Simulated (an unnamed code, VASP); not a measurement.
**TlCl in two plane-wave programs**

Aim: how closely do two programs agree when they are given the same cell, functional and k mesh?

Main program and level: unnamed code; plane waves, with VASP 6.6.1 beside it; single point at PBEsol.

The database entry behind the starting cell differs from later determinations by our own check (0.1 to 0.3 % short, probably kX units), so it need not match the best structure at ambient conditions.

### 1. Set-up

Symmetry: Pm-3m, No. 221, cubic system. The conventional cell has a = 3.834 Å, b = 3.834 Å, c = 3.834 Å, α = 90.00°, β = 90.00°, γ = 90.00°. Nearest to Tl lie 8 Cl at 3.32 Å. Nearest to Cl lie 8 Tl at 3.32 Å. Farther neighbours and most contacts between anions are not listed.

### 2. The unnamed code: single point, PBEsol

The unnamed code runs on its default PAW (the set named soft_2) files.

With cell and atoms fixed, the geometry can't cause a difference; cores, projectors, grids and the points listed under the comparison can.

input.yaml reads:

```yaml
crystal:
  lattice:
    - [3.834, 0.0, 0.0]
    - [0.0, 3.834, 0.0]
    - [0.0, 0.0, 3.834]
  atoms:
    - { symbol: Tl, position: [0.0, 0.0, 0.0] }
    - { symbol: Cl, position: [0.5, 0.5, 0.5] }
hamiltonian:
  xc: pbesol
  pseudopotentials: { kind: paw }
kpoints:
  mp_grid: { grid: [6, 6, 6] }
scf:
  occupations: { method: gaussian, width: 0.05 }
  n_extra_bands: 4
output:
  forces: true
  stress: true
  eigenvalues: true
```

On the command line:

```bash
$ dft run input.yaml --threads 2 --pin off --max-ram 4608MiB --backend cpu --events-out ev --progress --plain --runs-dir out
```

Numbers of over 12 decimals in the logs are rounded to 6 here.

Log:

```text
scf.n_extra_bands = 4 over 10 filled bands (N_el = 20.0): the run solves 14 bands
Engine: dft, x86_64-unknown-linux-gnu
Pseudopotentials: kind: paw
Pseudopotential: Tl, paw, valence charge 13, recommended cutoff 420 eV (normal), Tl.paw
Pseudopotential: Cl, paw, valence charge 7, recommended cutoff 420 eV (normal), Cl.paw
Functional definition: PBEsol
  exchange = pbesol_x
  correlation = pbesol_c
Crystal: 2 atoms, lattice volume = 56.358 Å³
Basis set: ecut = 420 eV, 1141 PW (Γ), exchange–correlation on 54×54×54 points (8 copies of the dense FFT grid, shifted against one another)
Bands: 14, of which v1, the nominal top of the filled ones, is band 10 counted from 1 (9 counted from 0)
Symmetry: 48 space group operations
Space group: Pm-3m (ITA 221), of the structure as read, at distance tolerance 3.8e-5 Å
k-points: 20 of 216
Non-local potential: Tl, projectors of the file, l = 0: 2, l = 1: 2, l = 2: 2, l = 3: 1
Non-local potential: Cl, projectors of the file, l = 0: 2, l = 1: 2, l = 2: 2
PAW form: soft (Blöchl's): semilocal exchange-correlation on the pseudo side does not see the compensation charge
PAW frozen core: Tl, regenerated for the run's functional, and the local potential with it (the file was generated under x = pbe(κ = 0.804, μ = 0.219515), c = pbe(β = 0.066725))
PAW frozen core: Cl, regenerated for the run's functional, and the local potential with it (the file was generated under x = pbe(κ = 0.804, μ = 0.219515), c = pbe(β = 0.066725))
PAW one-centre angular grid: Tl, 590 points (default); XC on 64 Gauss nodes
PAW one-centre angular grid: Cl, 110 points (default); XC on 64 Gauss nodes
Initial density: superposition of atomic densities (neutral atoms: chi_scale 0, normalization atom), corrected by the library's trained network
Initial wavefunctions: pseudopotential atomic-orbital guess
Functional: x = pbesol(κ = 0.804, μ = 0.123457), c = pbesol(β = 0.046)
SCF iter   1: F=—  HF=-12358.322939 eV  |F-HF|=—  |Δ(HF+E_count)|=         —  Δρ=4.56e-3  dr2=2.06e-2  ethr=1.77e-3  ⟨swp⟩=6.3  Hψ=1568  notcnv=0
preconditioner: auto → none  [insulator: Δε(μ)=1.837 eV  Ē_g=13.278 eV  σ=0.050 eV  W_gap=1.00  n_scr=6 (ndim 8)  ℏωp=22.1 eV  f_vac=0.000  D(μ)=0.00/eV (n_scr^D=0)  ε∞_Penn≈3.8]
SCF iter   2: F=—  HF=-12358.314607 eV  |F-HF|=—  |Δ(HF+E_count)|=   8.33e-3  Δρ=1.37e-3  dr2=9.59e-4  ethr=1.03e-4  ⟨swp⟩=2.2  Hψ=626  notcnv=0
SCF iter   3: F=—  HF=-12358.314387 eV  |F-HF|=—  |Δ(HF+E_count)|=   2.20e-4  Δρ=5.64e-4  dr2=1.34e-4  ethr=4.79e-6  ⟨swp⟩=2.6  Hψ=480  notcnv=0
SCF iter   4: F=—  HF=-12358.314396 eV  |F-HF|=—  |Δ(HF+E_count)|=   8.92e-6  Δρ=1.76e-4  dr2=1.21e-5  ethr=6.69e-7  ⟨swp⟩=2.0  Hψ=402  notcnv=0
SCF iter   5: F=—  HF=-12358.314415 eV  |F-HF|=—  |Δ(HF+E_count)|=   1.91e-5  Δρ=1.76e-5  dr2=1.22e-7  ethr=6.05e-8  ⟨swp⟩=2.5  Hψ=447  notcnv=0
SCF iter   6: F=-12358.314415 eV  HF=-12358.314415 eV  |F-HF|=2.41e-9  |Δ(HF+E_count)|=   1.19e-7  Δρ=3.02e-6  dr2=8.49e-9  ethr=5.00e-10  ⟨swp⟩=4.5  Hψ=1009  notcnv=0
SCF 1 converged in 6 iterations: F = -12358.314415 eV  dr2 = 8.49e-9
  greatest PAW one-centre occupation: 0.967 electrons in one spin orbital (limit 2), on the Tl atom at site 0 (counted from 0), in its partial waves of l = 2
SCF converged after 6 iterations
Free energy (F): -12358.314415 eV
Harris-Foulkes:  -12358.314415 eV  (|F-HF|=2.41e-9)
Internal energy: -12358.314415 eV  (E = F + TS)
E sigma→0 (E₀):  -12358.314415 eV
Fermi energy:    6.062941 eV
--- Per-component energies (eV) ---
  E_band       = -40.914407
  E_kinetic    = 491.244678
  E_local      = -1191.934270  (includes V_loc(G=0)·N_el)
  E_nonlocal   = 348.855850
  E_hartree    = 420.576137
  E_xc         = -334.697920
  E_vxc        = -263.114375  (∫ρ·V_xc dr)
  E_paw        = -10656.861865  (= ΣΔE_a)
  E_vpaw       = -267.119871  (= ΣTr[D̂ρ^β])
  E_aug_tail   = 0.000128  (compensation charges beyond the density's cutoff)
  E_ewald      = -1435.613851
  E_core_change = 0.116697  (= ΣΔE_core)
  E_smearing   = -0.000000  (= −TS)
  E_closure    = -0.000000  (closes the sum)
  Σ components = -12358.314415   (vs F -12358.314415, Δ=0.00e0)
--- Forces (eV/Å), atoms counted from 1 ---
  atom   1  Tl    -0.00000000     0.00000000    -0.00000000
  atom   2  Cl     0.00000000     0.00000000     0.00000000
  max |Σ_I F_I| component: 1.74e-30 eV/Å
--- Stress (GPa, compression-positive) ---
       -1.339777      -0.000000       0.000000
       -0.000000      -1.339777       0.000000
        0.000000       0.000000      -1.339777
  P = ⅓ Tr σ = -1.3398 GPa (-13.398 kbar)
--- Band table (eV; the first three rows and the last of 20) ---
  k-point 0: bands = [... 6 lower, 0.4715, 3.5516, 3.5516, 3.5516, 12.7130, 12.7130, 12.8406, 12.8406]
  k-point 1: bands = [... 6 lower, 0.2312, 3.6563, 3.6563, 3.7731, 10.6279, 12.5152, 12.5152, 12.8789]
  k-point 2: bands = [... 6 lower, -0.2136, 3.8780, 3.8780, 4.4311, 8.3140, 11.8706, 11.8706, 13.3168]
  k-point 19: bands = [... 6 lower, 2.9090, 3.0517, 3.0517, 3.0517, 7.4986, 7.4986, 7.4986, 17.7442]
```

Run time: 0.67 s. Hardware: 2 threads of AMD EPYC 7B13 (Zen 3), shared host; peak memory 0.37 GiB; 1.1 s of CPU time.

The run ends at a pressure of -1.34 GPa.

### 3. VASP: single point, PBEsol

The same cell, functional, mesh and smearing now go to VASP, with its own data sets and cutoff.

Lines of VASP's logs that name or quote its potential files are left out.

INCAR reads:

```
SYSTEM = TlCl
PREC = Accurate
ENCUT = 400
EDIFF = 1E-05
NELM = 100
ISMEAR = 0
SIGMA = 0.05
LREAL = .FALSE.
ALGO = Normal
GGA = PS
NBANDS = 16
LORBIT = 11
LWAVE = .FALSE.
LCHARG = .FALSE.
KPAR = 4
```

POSCAR reads:

```
TlCl
1.0
    3.8340000000      0.0000000000      0.0000000000
    0.0000000000      3.8340000000      0.0000000000
    0.0000000000      0.0000000000      3.8340000000
Tl Cl
1 1
Direct
    0.0000000000      0.0000000000      0.0000000000
    0.5000000000      0.5000000000      0.5000000000
```

KPOINTS reads:

```
Automatic mesh
0
Gamma
6 6 6
0 0 0
```

Potentials, in the order of the species: Tl_d and Cl (PBE family, release 64).

On the command line:

```bash
$ mpirun -np 4 vasp_std
```

Log:

```text
[banner, memory and clock lines left out]
running    4 mpi-ranks, on    1 nodes
 distrk:  each k-point on    1 cores,    4 groups
 distr:  one band on    1 cores,    1 groups

 POSCAR found type information on POSCAR TlCl
 POSCAR found :  2 types and       2 ions
|                                                                             |
|               ----> ADVICE to this user running VASP <----                  |
|                                                                             |
|     You enforced a specific xc type in the INCAR file but a different       |
|     [... a line on the potential file left out ...]
|     I HOPE YOU KNOW WHAT YOU ARE DOING!                                     |
|                                                                             |

 LDA part: xc-table for (Slater+PW92), standard interpolation
 POSCAR, INCAR and KPOINTS ok, starting setup
 FFT: planning ... GRIDC
 FFT: planning ... GRID_SOFT
 FFT: planning ... GRID
 WAVECAR not read
 entering main loop
       N       E                     dE             d eps       ncg     rms          rms(c)
DAV:   1     0.830766783797E+02    0.83077E+02   -0.88078E+03   680   0.893E+02
DAV:   2    -0.388402064548E+01   -0.86961E+02   -0.84503E+02   832   0.210E+02
DAV:   3    -0.677680839003E+01   -0.28928E+01   -0.28884E+01   752   0.354E+01
DAV:   4    -0.679622301048E+01   -0.19415E-01   -0.19414E-01   840   0.340E+00
DAV:   5    -0.679649818944E+01   -0.27518E-03   -0.27518E-03   792   0.373E-01    0.317E+00
DAV:   6    -0.648398962805E+01    0.31251E+00   -0.58282E-01   712   0.427E+00    0.191E+00
DAV:   7    -0.646044255631E+01    0.23547E-01   -0.98585E-02   736   0.158E+00    0.116E+00
DAV:   8    -0.645780962919E+01    0.26329E-02   -0.17858E-02   728   0.936E-01    0.278E-01
DAV:   9    -0.645744910420E+01    0.36052E-03   -0.16227E-03   768   0.218E-01    0.109E-01
DAV:  10    -0.645756926514E+01   -0.12016E-03   -0.29292E-04   712   0.940E-02    0.555E-02
DAV:  11    -0.645756018676E+01    0.90784E-05   -0.28715E-05   744   0.292E-02
   1 F= -.64575602E+01 E0= -.64575602E+01  d E =-.232854E-17
```

From OUTCAR (step 3):

```text
ion  position               nearest neighbor table
   1  0.000  0.000  0.000-   2 3.32   2 3.32   2 3.32   2 3.32   2 3.32   2 3.32   2 3.32   2 3.32

  LATTYP: Found a simple cubic cell.
 ALAT       =     3.8340000000

 Subroutine GETGRP returns: Found 48 space group operations
 (whereof 48 operations were pure point group operations)

The static configuration has the point symmetry O_h .

 Found     20 irreducible k-points:

   k-points           NKPTS =     20   k-points in BZ     NKDIM =     20   number of bands    NBANDS=     16

   dimension x,y,z NGX =    28 NGY =   28 NGZ =   28
   dimension x,y,z NGXF=    56 NGYF=   56 NGZF=   56

   ENCUT  =  400.0 eV  29.40 Ry    5.42 a.u.   6.25  6.25  6.25*2*pi/ulx,y,z

   NELECT =      20.0000    total number of electrons

 k-points in reciprocal lattice and weights: Automatic mesh
   0.00000000  0.00000000  0.00000000       0.005
   0.16666667  0.00000000  0.00000000       0.028
   0.33333333  0.00000000  0.00000000       0.028
   0.50000000  0.00000000  0.00000000       0.014
   0.16666667  0.16666667  0.00000000       0.056
   0.33333333  0.16666667  0.00000000       0.111
   0.50000000  0.16666667  0.00000000       0.056
   0.33333333  0.33333333  0.00000000       0.056
   0.50000000  0.33333333  0.00000000       0.056
[...]
0.50000000  0.50000000  0.33333333       0.028
   0.50000000  0.50000000  0.50000000       0.005

 average (electrostatic) potential at core
       1 -85.1193       2 -91.5518

 E-fermi :   2.8873

 k-point     1 :       0.0000    0.0000    0.0000
  band No.  band energies     occupation
    ...
      6      -7.0509      2.00000
      7      -2.0279      2.00000
      8       1.0614      2.00000
      9       1.0614      2.00000
     10       1.0614      2.00000
     11      10.2729      0.00000
     12      10.2729      0.00000
     13      10.3479      0.00000
     14      10.3479      0.00000
     15      10.3479      0.00000
    ...

 k-point     2 :       0.1667    0.0000    0.0000
  band No.  band energies     occupation
    ...
      6      -7.0490      2.00000
      7      -2.2674      2.00000
      8       1.1661      2.00000
      9       1.1661      2.00000
     10       1.2816      2.00000
     11       8.1408      0.00000
     12      10.0297      0.00000
     13      10.0297      0.00000
     14      10.4414      0.00000
     15      11.9209      0.00000
    ...

 k-point     3 :       0.3333    0.0000    0.0000
  band No.  band energies     occupation
    ...
      6      -7.0451      2.00000
      7      -2.7113      2.00000
      8       1.3881      2.00000
      9       1.3881      2.00000
     10       1.9374      2.00000
     11       5.8227      0.00000
     12       9.3939      0.00000
     13       9.3939      0.00000
     14      10.8888      0.00000
     15      14.1668      0.00000
    ...

  Total       -0.4964966     -0.4964966     -0.4964966      0.0000000      0.0000000      0.0000000
  in kB      -14.1146635    -14.1146635    -14.1146635      0.0000000      0.0000000      0.0000000
  external PRESSURE =     -14.1146635 kB  Pullay stress =       0.0000000 kB

  energy-cutoff  :      400.00
  volume of cell :       56.36
      direct lattice vectors                 reciprocal lattice vectors
     3.834000000  0.000000000  0.000000000     0.260824204  0.000000000  0.000000000
     0.000000000  3.834000000  0.000000000     0.000000000  0.260824204  0.000000000
     0.000000000  0.000000000  3.834000000     0.000000000  0.000000000  0.260824204

 POSITION                                       TOTAL-FORCE (eV/Angst)
 -----------------------------------------------------------------------------------
      0.00000      0.00000      0.00000         0.000000      0.000000      0.000000
      1.91700      1.91700      1.91700         0.000000      0.000000      0.000000
 -----------------------------------------------------------------------------------
    total drift:                               -0.000000      0.000000      0.000000

  FREE ENERGIE OF THE ION-ELECTRON SYSTEM (eV)
  ---------------------------------------------------
  free  energy   TOTEN  =        -6.4575601868 eV

  energy  without entropy=       -6.4575601868  energy(sigma->0) =       -6.45756019

 total charge
# of ion       s       p       d       tot
------------------------------------------
    1        1.300   0.123   9.666  11.089
    2        1.593   3.459   0.000   5.052
--------------------------------------------------
tot          2.894   3.582   9.666  16.142

[... 3 further parts left out ...]
```

The run ends at a pressure of -1.41 GPa.

### 4. Differences

Known differences besides the potentials themselves: the cutoff is 420 eV in the unnamed code and 400 eV in VASP; the unnamed code makes its cores anew for this functional, VASP keeps those of its PBE data sets; VASP leaves aspherical gradient terms in its spheres out (LASPH is not set), the unnamed code keeps them. Total energies have different zeros and are not compared.

The two programs side by side:

```tsv
quantity	unnamed code	VASP	difference
pressure (GPa)	-1.34	-1.41	+0.07
gap on the k mesh (eV)	1.933	1.937	-0.005
```

A gap on the mesh is an upper bound, since the band edges may lie between its points; neither run holds spin-orbit coupling, which can move the band edges of a compound of Tl. The unnamed code's pressure holds a Pulay correction of 0.02 GPa; VASP's holds none.

### 5. Outcome

| Item | Value |
| --- | --- |
| difference in gap on the k mesh (single point, PBEsol) | -0.0048 eV |

What this shows: The difference in gap on the k mesh is -0.0048 eV (single point, PBEsol), within the 0.08 eV picked in this series as the mark of a large difference. How closely two codes agree says nothing of how well the functional describes the real material.

[Lines on the potential files, build, host, timing and source positions are cut from VASP's logs without a mark.]

[Logs are printed without paths, hosts, clocks, repeated set-up lines and the standing remarks that a program may print on its own settings, such as how far it seeks lower states.]

[Hosts, paths, dates, database ids (printed as entryN), source tags and the programs' standing remarks are cut or masked in the printed files.]
